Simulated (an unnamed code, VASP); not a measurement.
# VPt3 in two plane-wave programs

Aim: how closely do two programs agree when they are given the same cell, functional and k mesh?

Calculated with the unnamed code; plane waves, with VASP 6.6.1 beside it; relaxation of cell and atoms at PBEsol.

### Step 1. The structure

It takes space group Pm-3m (No. 221, cubic). The conventional cell has a = 3.879 Å, b = 3.879 Å, c = 3.879 Å, α = 90.00°, β = 90.00°, γ = 90.00°. Nearest to V lie 12 Pt at 2.74 Å. Pt has 4 V at 2.74 Å and 8 Pt at 2.74 Å nearest. Farther neighbours are not listed.

Structure file:

```cif
data_structure
_symmetry_space_group_name_H-M 'P 1'
_symmetry_Int_Tables_number 1
_cell_length_a 3.8790
_cell_length_b 3.8790
_cell_length_c 3.8790
_cell_angle_alpha 90.000
_cell_angle_beta 90.000
_cell_angle_gamma 90.000
_cell_volume 58.37
loop_
_atom_site_label
_atom_site_type_symbol
_atom_site_fract_x
_atom_site_fract_y
_atom_site_fract_z
_atom_site_occupancy
V1 V 0.00000 0.00000 0.00000 1
Pt2 Pt 0.00000 0.50000 0.50000 1
Pt3 Pt 0.50000 0.00000 0.50000 1
Pt4 Pt 0.50000 0.50000 0.00000 1
```

### Step 2. VASP: relaxation of cell and atoms, PBEsol

The relaxed volume is the usual yardstick between codes: its relative difference is about their pressure difference at one cell divided by the bulk modulus.

Lines of VASP's logs that name or quote its potential files are left out.

The input, INCAR:

```
SYSTEM = VPt3
PREC = Accurate
ENCUT = 520
EDIFF = 1E-06
NELM = 100
ISMEAR = -1
SIGMA = 0.05
LREAL = .FALSE.
ALGO = Normal
GGA = PS
NBANDS = 31
ISPIN = 2
MAGMOM = 2 0 0 0
LASPH = .TRUE.
LMAXMIX = 4
LORBIT = 11
LWAVE = .FALSE.
LCHARG = .FALSE.
KPAR = 2
IBRION = 2
NSW = 60
ISIF = 3
EDIFFG = -0.01
```

The input, POSCAR:

```
VPt3
1.0
    3.8790000000      0.0000000000      0.0000000000
    0.0000000000      3.8790000000      0.0000000000
    0.0000000000      0.0000000000      3.8790000000
V Pt
1 3
Direct
    0.0000000000      0.0000000000      0.0000000000
    0.0000000000      0.5000000000      0.5000000000
    0.5000000000      0.0000000000      0.5000000000
    0.5000000000      0.5000000000      0.0000000000
```

The input, KPOINTS:

```
Automatic mesh
0
Gamma
6 6 6
0 0 0
```

PAW data sets: V_sv and Pt (PBE family, release 64).

Command:

```console
> mpirun -np 2 vasp_std
```

Numbers of over 12 decimals in the logs are rounded to 6 here.

The program printed:

```text
[banner, memory and clock lines left out]
running    2 mpi-ranks, on    1 nodes
 distrk:  each k-point on    1 cores,    2 groups
 distr:  one band on    1 cores,    1 groups

 POSCAR found type information on POSCAR V Pt
 POSCAR found :  2 types and       4 ions
|                                                                             |
|               ----> ADVICE to this user running VASP <----                  |
|                                                                             |
|     You enforced a specific xc type in the INCAR file but a different       |
|     [... a line on the potential file left out ...]
|     I HOPE YOU KNOW WHAT YOU ARE DOING!                                     |
|                                                                             |

 LDA part: xc-table for (Slater+PW92), standard interpolation
 POSCAR, INCAR and KPOINTS ok, starting setup
 FFT: planning ... GRIDC
 FFT: planning ... GRID_SOFT
 FFT: planning ... GRID
 WAVECAR not read
 entering main loop
       N       E                     dE             d eps       ncg     rms          rms(c)
DAV:   1     0.348203814528E+03    0.34820E+03   -0.21619E+04  2480   0.142E+03
DAV:   2    -0.241149228541E+02   -0.37232E+03   -0.35376E+03  2648   0.377E+02
DAV:   3    -0.355207814465E+02   -0.11406E+02   -0.11157E+02  2844   0.711E+01
DAV:   4    -0.356348317848E+02   -0.11405E+00   -0.11398E+00  2753   0.704E+00
DAV:   5    -0.356366954237E+02   -0.18636E-02   -0.18635E-02  2844   0.971E-01    0.295E+01
DAV:   6    -0.389691897005E+02   -0.33325E+01   -0.40992E+01  2508   0.366E+01    0.301E+01
DAV:   7    -0.336721538099E+02    0.52970E+01   -0.48553E+01  2721   0.559E+01    0.156E+01
DAV:   8    -0.324156847850E+02    0.12565E+01   -0.15510E+00  2522   0.929E+00    0.649E+00
DAV:   9    -0.322692841476E+02    0.14640E+00   -0.55748E-01  2780   0.383E+00    0.283E+00
DAV:  10    -0.323443116370E+02   -0.75027E-01   -0.13563E-01  2755   0.158E+00    0.250E+00
DAV:  11    -0.323389597702E+02    0.53519E-02   -0.56503E-02  2675   0.128E+00    0.109E+00
DAV:  12    -0.323369300275E+02    0.20297E-02   -0.83425E-03  2662   0.495E-01    0.570E-01
DAV:  13    -0.323369097801E+02    0.20247E-04   -0.14830E-03  2715   0.206E-01    0.290E-01
DAV:  14    -0.323366458158E+02    0.26396E-03   -0.12426E-03  2763   0.201E-01    0.500E-02
DAV:  15    -0.323366779770E+02   -0.32161E-04   -0.11655E-04  2827   0.585E-02    0.795E-02
DAV:  16    -0.323366665471E+02    0.11430E-04   -0.79647E-05  2669   0.537E-02    0.184E-02
DAV:  17    -0.323366666833E+02   -0.13619E-06   -0.90434E-06  2411   0.171E-02
   1 F= -.32336667E+02 E0= -.32316561E+02  d E =-.323367E+02  mag=     1.2724
 curvature:   0.00 expect dE= 0.000E+00 dE for cont linesearch  0.000E+00
 trial: gam= 0.00000 g(F)=  0.000E+00 g(S)=  0.231E-01 ort = 0.000E+00 (trialstep = 0.100E+01)
 search vector abs. value=  0.231E-01
 bond charge predicted
       N       E                     dE             d eps       ncg     rms          rms(c)
DAV:   1    -0.327262834622E+02   -0.38962E+00   -0.80546E+00  2508   0.239E+01    0.594E+00
DAV:   2    -0.325354227464E+02    0.19086E+00   -0.16982E+00  2508   0.106E+01    0.564E+00
DAV:   3    -0.324322760880E+02    0.10315E+00   -0.21650E+00  2529   0.901E+00    0.405E+00
DAV:   4    -0.323198840165E+02    0.11239E+00   -0.22126E-01  2522   0.370E+00    0.985E-01
DAV:   5    -0.323182685867E+02    0.16154E-02   -0.20907E-02  2684   0.713E-01    0.442E-01
DAV:   6    -0.323183097307E+02   -0.41144E-04   -0.97498E-04  2529   0.245E-01    0.216E-01
DAV:   7    -0.323179793413E+02    0.33039E-03   -0.12544E-03  2665   0.202E-01    0.566E-02
DAV:   8    -0.323180043937E+02   -0.25052E-04   -0.51832E-05  2648   0.488E-02    0.253E-02
DAV:   9    -0.323180052116E+02   -0.81788E-06   -0.17302E-05  2598   0.249E-02    0.732E-03
DAV:  10    -0.323180051644E+02    0.47154E-07   -0.49487E-07  1303   0.618E-03
   2 F= -.32318005E+02 E0= -.32298503E+02  d E =0.186615E-01  mag=     1.2750
 trial-energy change:    0.018662  1 .order    0.019313   -0.023084    0.061710
 step:   0.2816(harm=  0.2722)  dis= 0.00000  next Energy=   -32.339931 (dE=-0.326E-02)
 bond charge predicted
       N       E                     dE             d eps       ncg     rms          rms(c)
DAV:   1    -0.325524067592E+02   -0.23440E+00   -0.42265E+00  2508   0.174E+01    0.420E+00
DAV:   2    -0.325054962710E+02    0.46910E-01   -0.12655E+00  2501   0.895E+00    0.472E+00
DAV:   3    -0.323739146590E+02    0.13158E+00   -0.10109E+00  2508   0.598E+00    0.274E+00
DAV:   4    -0.323408719979E+02    0.33043E-01   -0.14223E-01  2494   0.278E+00    0.551E-01
DAV:   5    -0.323403050099E+02    0.56699E-03   -0.79852E-03  2543   0.672E-01    0.431E-01
DAV:   6    -0.323402103825E+02    0.94627E-04   -0.51004E-04  2606   0.147E-01    0.218E-01
DAV:   7    -0.323399997363E+02    0.21065E-03   -0.50635E-04  2666   0.144E-01    0.357E-02
DAV:   9    -0.323400015787E+02   -0.97459E-06   -0.24797E-06  1825   0.105E-02
   3 F= -.32340002E+02 E0= -.32320073E+02  d E =-.333490E-02  mag=     1.2731
 curvature:  -0.14 expect dE=-0.662E-06 dE for cont linesearch -0.662E-06
 trial: gam= 0.00000 g(F)=  0.179E-64 g(S)=  0.486E-05 ort =-0.335E-03 (trialstep = 0.856E+00)
 search vector abs. value=  0.486E-05
 reached required accuracy - stopping structural energy minimisation
```

Parts of OUTCAR (step 2):

```text
ion  position               nearest neighbor table
   1  0.000  0.000  0.000-   2 2.74   3 2.74   4 2.74   2 2.74   3 2.74   2 2.74   4 2.74   2 2.74
                             3 2.74   4 2.74   3 2.74   4 2.74
   2  0.000  0.500  0.500-   1 2.74   3 2.74   4 2.74   1 2.74   4 2.74   1 2.74   3 2.74   1 2.74
                             3 2.74   4 2.74   4 2.74   3 2.74
   3  0.500  0.000  0.500-   1 2.74   2 2.74   4 2.74   1 2.74   4 2.74   2 2.74   4 2.74   4 2.74
                             1 2.74   2 2.74   1 2.74   2 2.74
   4  0.500  0.500  0.000-   1 2.74   2 2.74   3 2.74   2 2.74   3 2.74   1 2.74   3 2.74   3 2.74
                             1 2.74   2 2.74   2 2.74   1 2.74

  LATTYP: Found a simple cubic cell.
 ALAT       =     3.8790000000

 Subroutine GETGRP returns: Found 48 space group operations
 (whereof 48 operations were pure point group operations)

The static configuration has the point symmetry O_h .

 Found     20 irreducible k-points:

   k-points           NKPTS =     20   k-points in BZ     NKDIM =     20   number of bands    NBANDS=     31

   dimension x,y,z NGX =    30 NGY =   30 NGZ =   30
   dimension x,y,z NGXF=    60 NGYF=   60 NGZF=   60

   ENCUT  =  520.0 eV  38.22 Ry    6.18 a.u.   7.21  7.21  7.21*2*pi/ulx,y,z

   NELECT =      43.0000    total number of electrons

 k-points in reciprocal lattice and weights: Automatic mesh
   0.00000000  0.00000000  0.00000000       0.005
   0.16666667  0.00000000  0.00000000       0.028
   0.33333333  0.00000000  0.00000000       0.028
   0.50000000  0.00000000  0.00000000       0.014
   0.16666667  0.16666667  0.00000000       0.056
   0.33333333  0.16666667  0.00000000       0.111
   0.50000000  0.16666667  0.00000000       0.056
   0.33333333  0.33333333  0.00000000       0.056
   0.50000000  0.33333333  0.00000000       0.056
[...]
0.50000000  0.50000000  0.33333333       0.028
   0.50000000  0.50000000  0.50000000       0.005

 average (electrostatic) potential at core
       1 -69.3241       2 -62.8350       3 -62.8350       4 -62.8350

 E-fermi :  11.4915

 spin component 1
 k-point     1 :       0.0000    0.0000    0.0000
  band No.  band energies     occupation
    ...
     13       8.0061      1.00000
     14       8.0061      1.00000
     15       9.9950      1.00000
     16       9.9950      1.00000
     17      11.2917      0.98194
     18      11.8286      0.00118
     19      11.8286      0.00118
     20      11.8286      0.00118
     21      12.2685      0.00000
     22      12.2685      0.00000
    ...

 k-point     2 :       0.1667    0.0000    0.0000
  band No.  band energies     occupation
    ...
     15       9.6788      1.00000
     16      10.0553      1.00000
     17      10.4318      1.00000
     18      10.4318      1.00000
     19      10.9370      0.99998
     20      11.5123      0.39718
     21      11.8296      0.00115
     22      12.1138      0.00000
     23      12.1373      0.00000
     24      12.1561      0.00000
    ...

 k-point     3 :       0.3333    0.0000    0.0000
  band No.  band energies     occupation
    ...
     18       9.3149      1.00000
     19       9.8407      1.00000
     20      10.3183      1.00000
     21      11.3146      0.97171
     22      11.3146      0.97171
     23      11.4930      0.49228
     24      11.8294      0.00116
     25      11.8316      0.00111
     26      12.8700      0.00000
     27      17.3965      0.00000
    ...

 k-point     4 :       0.5000    0.0000    0.0000
  band No.  band energies     occupation
    ...
     19       9.1465      1.00000
     20      10.3799      1.00000
     21      10.8351      1.00000
     22      10.8351      1.00000
     23      11.1797      0.99805
     24      11.6820      0.02164
     25      11.8325      0.00109
     26      12.8685      0.00000
     27      18.7906      0.00000
     28      19.3175      0.00000
    ...

 k-point     5 :       0.1667    0.1667    0.0000
  band No.  band energies     occupation
    ...
     17       9.8553      1.00000
     18       9.8695      1.00000
     19      10.6990      1.00000
     20      10.7743      1.00000
     21      11.3947      0.87383
     22      11.8319      0.00110
     23      11.8792      0.00043
     24      12.1789      0.00000
     25      12.5484      0.00000
     26      13.6121      0.00000
    ...

 k-point     6 :       0.3333    0.1667    0.0000
  band No.  band energies     occupation
    ...
     18       9.4029      1.00000
     19       9.9853      1.00000
     20      10.1950      1.00000
     21      10.9844      0.99996
     22      11.3222      0.96726
     23      11.5627      0.19386
     24      11.6761      0.02431
     25      12.3901      0.00000
     26      12.4590      0.00000
     27      15.5972      0.00000
    ...

  Total        0.0115955      0.0115955      0.0115955      0.0000000     -0.0000000      0.0000000
  in kB        0.3209061      0.3209061      0.3209061      0.0000000     -0.0000000      0.0000000
  external PRESSURE =       0.3209061 kB  Pullay stress =       0.0000000 kB

  energy-cutoff  :      520.00
  volume of cell :       57.89
      direct lattice vectors                 reciprocal lattice vectors
     3.868478751  0.000000000 -0.000000000     0.258499546 -0.000000000  0.000000000
     0.000000000  3.868478751  0.000000000    -0.000000000  0.258499546 -0.000000000
    -0.000000000  0.000000000  3.868478751     0.000000000 -0.000000000  0.258499546

 POSITION                                       TOTAL-FORCE (eV/Angst)
 -----------------------------------------------------------------------------------
      0.00000      0.00000      0.00000        -0.000000      0.000000      0.000000
      0.00000      1.93424      1.93424         0.000000     -0.000000      0.000000
      1.93424      0.00000      1.93424        -0.000000      0.000000      0.000000
      1.93424      1.93424      0.00000        -0.000000     -0.000000      0.000000
 -----------------------------------------------------------------------------------
    total drift:                                0.000000      0.000000     -0.000000

  FREE ENERGIE OF THE ION-ELECTRON SYSTEM (eV)
  ---------------------------------------------------
  free  energy   TOTEN  =       -32.3400015787 eV

  energy  without entropy=      -32.3001448617  energy(sigma->0) =      -32.32007322

 reached required accuracy - stopping structural energy minimisation

 total charge
# of ion       s       p       d       tot
------------------------------------------
    1        2.264   6.194   2.955  11.412
    2        0.696   0.699   8.046   9.441
    3        0.696   0.699   8.046   9.441
    4        0.696   0.699   8.046   9.441
--------------------------------------------------
tot          4.352   8.290  27.092  39.735

 magnetization (x)
# of ion       s       p       d       tot
------------------------------------------
    1        0.013   0.016   1.342   1.371
    2       -0.006   0.000  -0.065  -0.071
    3       -0.006   0.000  -0.065  -0.071
    4       -0.006   0.000  -0.065  -0.071
--------------------------------------------------
tot         -0.006   0.017   1.148   1.158

[... 6 further parts left out ...]
```

CONTCAR:

```
VPt3
   1.00000000000000
     3.8684787513647798    0.0000000000000000   -0.0000000000000000
     0.0000000000000000    3.8684787513647798    0.0000000000000000
    -0.0000000000000000    0.0000000000000000    3.8684787513647798
  V               Pt
     1     3
Direct
     0.0000000000000000    0.0000000000000000    0.0000000000000000
     0.0000000000000000    0.5000000000000000    0.5000000000000000
     0.5000000000000000    0.0000000000000000    0.5000000000000000
     0.5000000000000000    0.5000000000000000    0.0000000000000000
```

The cell holds one magnetic atom, so no antiferromagnetic order fits into it. The PAW data sets were made with PBE, which is usual practice but a small mismatch for other functionals. The run keeps the 48 symmetry operations of its start, so it cannot find a distortion of lower symmetry.

[end of part 1 of 2]

[Lines on the potential files, build, host, timing and source positions are cut from VASP's logs without a mark.]

[Logs are printed without paths, hosts, clocks, repeated set-up lines and the standing remarks that a program may print on its own settings, such as how far it seeks lower states.]

[Hosts, paths, dates, database ids (printed as entryN), source tags and the programs' standing remarks are cut or masked in the printed files.]
